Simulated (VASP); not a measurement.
# CaSiAu (P-6m2) in VASP: further runs, part 2 of 2

VASP 6.6.1. Earlier steps stand in the parts before.

**3. Single point, PBEsol (strained and moved within the space group)**

Input file INCAR:

```
  PREC = Accurate
  ENCUT = 520
  EDIFF = 1E-7
  ISMEAR = 0
  SIGMA = 0.1
  LREAL = F
  LASPH = T
  NELM = 100
  ALGO = Normal
  ISIF = 2
  LWAVE = F
  LCHARG = F
  GGA = PS
  NBANDS = 20
```

Input file KPOINTS:

```
Automatic mesh
0
Gamma
  12 12 10
```

Input file POSCAR:

```
CaSiAu
1.0
    4.2352860516      0.0000000000      0.0000000000
   -2.1176430258      3.6678653130      0.0000000000
    0.0000000000      0.0000000000      3.7992643108
Ca Si Au
1 1 1
Direct
    0.3333333300      0.6666666700      0.0000000000
    0.0000000000      0.0000000000      0.5000000000
    0.6666666700      0.3333333300      0.5000000000
```

Potentials or basis: VASP PAW PBE potentials, release 64 (Ca_sv, Si, Au).

Started as:

```
> cat potpaw_PBE.64/Ca_sv/POTCAR potpaw_PBE.64/Si/POTCAR potpaw_PBE.64/Au/POTCAR > POTCAR
> mpirun -np 1 vasp_std > vasp.out
```

Run time: 42 s. Hardware: 1 thread of Intel Xeon 6975P-C (Granite Rapids), shared host; peak memory 0.29 GiB.

It converged, with:

| Quantity | Value |
| --- | --- |
| Free energy | -13.8249 eV |
| Pressure | 4.6 GPa |
| Band gap on the k mesh | none (metal or under the smearing width) |

Stress tensor (GPa, compression positive):
```
5.80 0.00 0.00
0.00 5.80 0.00
0.00 0.00 2.35
```

Levels at points of the mesh, in eV from the Fermi level:
| k point | band 9 | band 10 | band 11 | band 12 | band 13 | band 14 | band 15 | band 16 |
| --- | --- | --- | --- | --- | --- | --- | --- | --- |
| (0.00, 0.00, 0.00) | -4.86 | -4.86 | 0.47 | 0.47 | 0.52 | 0.91 | 3.06 | 4.31 |
| (0.50, 0.00, 0.00) | -5.14 | -4.97 | -4.95 | -0.97 | 1.04 | 1.20 | 4.31 | 4.34 |
| (0.00, 0.00, 0.50) | -5.17 | -4.21 | -3.94 | 2.20 | 2.20 | 2.87 | 2.87 | 3.17 |
| (0.50, 0.00, 0.50) | -5.12 | -4.47 | -3.56 | -1.45 | -1.38 | -0.21 | 3.91 | 4.56 |

Caveat: the PAW data sets were made with another functional, which shifts forces and pressure a little. Spin-orbit coupling is left out, which matters for the levels of Au.

**4. Single point, PBEsol**

Input file INCAR:

```
PREC = Accurate
ENCUT = 520
EDIFF = 1E-6
ISMEAR = 0
SIGMA = 0.1
LREAL = False
LASPH = True
NELM = 100
ALGO = Normal
ISIF = 2
LWAVE = False
LCHARG = True
GGA = PS
LELF = True
LVHAR = True
NBANDS = 20
```

KPOINTS is that of step 3.

Input file POSCAR:

```
CaSiAu
1.0
    4.3463922522      0.0000000000      0.0000000000
   -2.1731961261      3.7640861053      0.0000000000
    0.0000000000      0.0000000000      3.7228802846
Ca Si Au
1 1 1
Direct
    0.3333333333      0.6666666667      0.0000000000
    0.0000000000      0.0000000000      0.5000000000
    0.6666666667      0.3333333333      0.5000000000
```

Potentials or basis: VASP PAW PBE potentials, release 64 (Ca_sv, Si, Au).

Started as:

```
> cat potpaw_PBE.64/Ca_sv/POTCAR potpaw_PBE.64/Si/POTCAR potpaw_PBE.64/Au/POTCAR > POTCAR
> mpirun -np 1 vasp_std > vasp.out
```

OUTCAR:

```text
PREC = Accurate
   ENCUT = 520
   EDIFF = 1E-6
   ISMEAR = 0
   LREAL = False
   LASPH = True
   NELM = 100
   ISIF = 2
   GGA = PS

 ion  position               nearest neighbor table
   1  0.333  0.667  0.000-   2 3.12   2 3.12   3 3.12   3 3.12   3 3.12   3 3.12   2 3.12   2 3.12
                             2 3.12   2 3.12   3 3.12   3 3.12
   2  0.000  0.000  0.500-   3 2.51   3 2.51   3 2.51   1 3.12   1 3.12   1 3.12   1 3.12   1 3.12
                             1 3.12
   3  0.667  0.333  0.500-   2 2.51   2 2.51   2 2.51   1 3.12   1 3.12   1 3.12   1 3.12   1 3.12
                             1 3.12

  LATTYP: Found a hexagonal cell.
[... 751 lines left out ...]
  --------------------------------------------------------------------------------------
  -------------------------------------------------------------------------------------
  Total        0.0080518      0.0080518      0.0334065      0.0000000     -0.0000000      0.0000000
  in kB        0.2118045      0.2118045      0.8787668      0.0000000     -0.0000000      0.0000000
  external PRESSURE =       0.4341253 kB  Pullay stress =       0.0000000 kB

 VOLUME and BASIS-vectors are now :
 -----------------------------------------------------------------------------
  energy-cutoff  :      520.00
  volume of cell :       60.91
      direct lattice vectors                 reciprocal lattice vectors
     4.346392252  0.000000000  0.000000000     0.230075875  0.132834368  0.000000000
    -2.173196126  3.764086105  0.000000000     0.000000000  0.265668737  0.000000000
     0.000000000  0.000000000  3.722880285     0.000000000  0.000000000  0.268609228

 POSITION                                       TOTAL-FORCE (eV/Angst)
 -----------------------------------------------------------------------------------
     -0.00000      2.50939      0.00000        -0.000000      0.000000      0.000000
      0.00000      0.00000      1.86144        -0.000000      0.000000      0.000000
      2.17320      1.25470      1.86144         0.000000     -0.000000      0.000000
 -----------------------------------------------------------------------------------
    total drift:                                0.000000     -0.000000     -0.000000

  FREE ENERGIE OF THE ION-ELECTRON SYSTEM (eV)
  ---------------------------------------------------
  free  energy   TOTEN  =       -13.8729725930 eV

  energy  without entropy=      -13.8664645493  energy(sigma->0) =      -13.86971857
```

OSZICAR:

```text
N       E                     dE             d eps       ncg     rms          rms(c)
DAV:   1     0.166787481156E+03    0.16679E+03   -0.12071E+04  4560   0.116E+03
DAV:   2    -0.777655676924E+01   -0.17456E+03   -0.16959E+03  4956   0.301E+02
DAV:   3    -0.152937070742E+02   -0.75172E+01   -0.74460E+01  7844   0.532E+01
DAV:   4    -0.154324419396E+02   -0.13873E+00   -0.13814E+00  5788   0.613E+00
DAV:   5    -0.154372145299E+02   -0.47726E-02   -0.47719E-02  6744   0.995E-01    0.966E+00
DAV:   6    -0.140181636991E+02    0.14191E+01   -0.11320E+01  5136   0.220E+01    0.596E+00
DAV:   7    -0.139025851781E+02    0.11558E+00   -0.74655E-01  5076   0.658E+00    0.271E+00
DAV:   8    -0.138774799181E+02    0.25105E-01   -0.76220E-02  5836   0.192E+00    0.551E-01
DAV:   9    -0.138730191130E+02    0.44608E-02   -0.17996E-02  5280   0.989E-01    0.163E-01
DAV:  10    -0.138729768273E+02    0.42286E-04   -0.72600E-04  5736   0.162E-01    0.729E-02
DAV:  11    -0.138729735537E+02    0.32737E-05   -0.67469E-05  6904   0.498E-02    0.979E-03
DAV:  12    -0.138729725930E+02    0.96065E-06   -0.17714E-06  5056   0.872E-03
   1 F= -.13872973E+02 E0= -.13869719E+02  d E =-.650804E-02
```

Wall time 52 s (1 thread of Intel Xeon Platinum 8375C at 2.90GHz (Ice Lake), shared host); peak memory 0.29 GiB.

Results:

```
Free energy            : -13.8730 eV
Pressure               : 0.0 GPa
Band gap on the k mesh : none (metal or under the smearing width)
```

Caveat: the PAW data sets were made with another functional, which shifts forces and pressure a little.

**5. Relaxation of cell and atoms, PBEsol**

This run uses another cell than the first one, of 21.31 Å³/atom, 1.050 times its volume.

Input file INCAR:

```
PREC = Accurate
ENCUT = 600
EDIFF = 1E-7
ISMEAR = 0
SIGMA = 0.1
LREAL = False
LASPH = True
NELM = 100
ALGO = Normal
ISIF = 3
LWAVE = False
LCHARG = False
GGA = PS
IBRION = 2
NSW = 100
EDIFFG = -0.005
```

KPOINTS is that of step 4.

Input file POSCAR:

```
CaSiAu
1.0
    4.3275936236      0.0000000000      0.0000000000
   -2.1637968118      3.7478060153      0.0000000000
    0.0000000000      0.0000000000      3.9424951600
Ca Si Au
1 1 1
Direct
    0.3333333300      0.6666666700      0.0000000000
    0.0000000000      0.0000000000      0.5000000000
    0.6666666700      0.3333333300      0.5000000000
```

Started as:

```
> cat potpaw_PBE.64/Ca_sv/POTCAR potpaw_PBE.64/Si/POTCAR potpaw_PBE.64/Au/POTCAR > POTCAR
> mpirun -np 1 vasp_std > vasp.out
```

It took 12 min on 1 thread of Intel Xeon Platinum 8375C at 2.90GHz (Ice Lake), shared host; peak memory 0.34 GiB.

It converged, with:

| Quantity | Value |
| --- | --- |
| Free energy | -13.8734 eV |
| Relaxed volume | 20.35 Å³/atom |
| Relaxed cell | a = 4.345 Å, b = 4.345 Å, c = 3.735 Å, α = 90.00°, β = 90.00°, γ = 120.00° |
| Space group after relaxing (to 0.05 Å) | P-6m2 (No. 187) |
| Energy gained by relaxing | 5.8 meV/atom |
| Ionic steps | 12 |
| Pressure after relaxing | 0.0 GPa |
| Band gap on the k mesh | none (metal or under the smearing width) |

Step by step:
```csv
step,energy change (eV),largest force (eV/Å),pressure (GPa),volume (Å³)
1,0.0000,0.0000,-1.90,63.94
2,-0.0057,0.0000,1.18,61.63
3,-0.0090,0.0000,-0.03,62.48
4,-0.0095,0.0000,-0.03,62.40
5,-0.0113,0.0000,-0.04,62.15
6,-0.0151,0.0000,-0.03,61.62
7,-0.0154,0.0000,0.10,60.53
8,-0.0173,0.0000,0.02,61.14
9,-0.0174,0.0000,0.03,61.01
10,-0.0174,0.0000,0.03,61.04
11,-0.0174,0.0000,-0.17,61.17
12,-0.0174,0.0000,0.00,61.06
```

Final structure:
```
Ca Si Au
1.0
     4.34501    0.00000    0.00000
    -2.17250    3.76289    0.00000
     0.00000    0.00000    3.73458
Ca Si Au
1 1 1
Direct
  0.33333 0.66667 0.00000
  0.00000 0.00000 0.50000
  0.66667 0.33333 0.50000
```

Levels at points of the mesh, in eV from the Fermi level:
| k point | band 10 | band 11 | band 12 | band 13 | band 14 | band 15 |
| --- | --- | --- | --- | --- | --- | --- |
| (0.00, 0.00, 0.00) | -4.63 | 0.25 | 0.25 | 0.62 | 0.91 | 2.79 |
| (0.50, 0.00, 0.00) | -4.79 | -4.72 | -1.07 | 1.07 | 1.30 | 3.97 |
| (0.00, 0.00, 0.50) | -4.07 | -3.70 | 2.05 | 2.05 | 2.59 | 2.59 |
| (0.50, 0.00, 0.50) | -4.31 | -3.28 | -1.44 | -1.44 | -0.17 | 3.57 |

Caveat: the PAW data sets were made with another functional, which shifts forces and pressure a little. The run has no spin-orbit coupling, so splittings on Au are missing.

**6. Single point, PBEsol**

This run uses another cell than the first one, of 21.31 Å³/atom, 1.050 times its volume.

Input file INCAR:

```
PREC = Accurate ; ENCUT = 520
EDIFF = 1E-6 ; ISMEAR = 0
SIGMA = 0.1 ; LREAL = F
LASPH = T ; NELM = 100
ALGO = Normal ; ISIF = 2
LWAVE = F ; LCHARG = F
GGA = PS ; NBANDS = 20
```

Input file KPOINTS:

```
regular mesh
0
Gamma
  6 6 4
```

POSCAR is that of step 5.

Potentials or basis: VASP PAW PBE potentials, release 64 (Ca_sv, Si, Au).

Started as:

```
> cat potpaw_PBE.64/Ca_sv/POTCAR potpaw_PBE.64/Si/POTCAR potpaw_PBE.64/Au/POTCAR > POTCAR
> mpirun -np 1 vasp_std > vasp.out
```

Run time: 20 s. Hardware: 1 thread of Intel Xeon Platinum 8375C at 2.90GHz (Ice Lake), shared host; peak memory 0.19 GiB.

Results (log left out):

* Free energy: -13.9177 eV
* Pressure: -1.9 GPa
* Band gap on the k mesh: none (metal or under the smearing width)

Stress tensor (GPa, compression positive):
```
-2.23  0.00  0.00
 0.00 -2.23  0.00
 0.00  0.00 -1.23
```

Levels at points of the mesh, in eV from the Fermi level:
```tsv
k point	band 10	band 11	band 12	band 13	band 14	band 15
(0.00, 0.00, 0.00)	-4.41	0.56	0.76	0.76	1.13	2.93
(0.50, 0.00, 0.00)	-4.51	-4.48	-0.69	1.14	1.41	4.34
(0.00, 0.00, 0.50)	-3.72	-3.65	2.34	2.34	2.89	2.94
(0.50, 0.00, 0.50)	-4.10	-3.31	-1.07	-1.06	0.10	3.75
```

Caveat: the k mesh is coarse (spacing up to 0.40 Å⁻¹), so the values aren't converged; the PAW data sets were made with another functional, which shifts forces and pressure a little. The run has no spin-orbit coupling, so splittings on Au are missing.

**7. Overview**

| task | cell | k mesh | cutoff (eV) | mesh quality | gap on the mesh (eV) | pressure (GPa) |
| --- | --- | --- | --- | --- | --- | --- |
| single point | one atom moved | 12 × 12 × 10 | 520 | not flagged | none | -1.6 |
| single point | strained and moved within the space group | 12 × 12 × 10 | 520 | not flagged | none | 4.6 |
| single point | P-6m2, 20.3 Å³/atom | 12 × 12 × 10 | 520 | not flagged | none | 0.0 |
| relaxation of cell and atoms | relaxed | 12 × 12 × 10 | 600 | not flagged | none | 0.0 |
| single point | P-6m2, 21.31 Å³/atom | 6 × 6 × 4 | 520 | coarse | none | -1.9 |

Alike in all rows: level PBEsol; potentials or basis VASP PAW PBE potentials, release 64 (Ca_sv, Si, Au); no spin polarisation; smearing gaussian 0.1 eV.

Caveats: some runs use coarse meshes; the PAW data sets were made with another functional, which shifts forces and pressure a little.

Absolute energies hang on the potentials; compare differences alone.
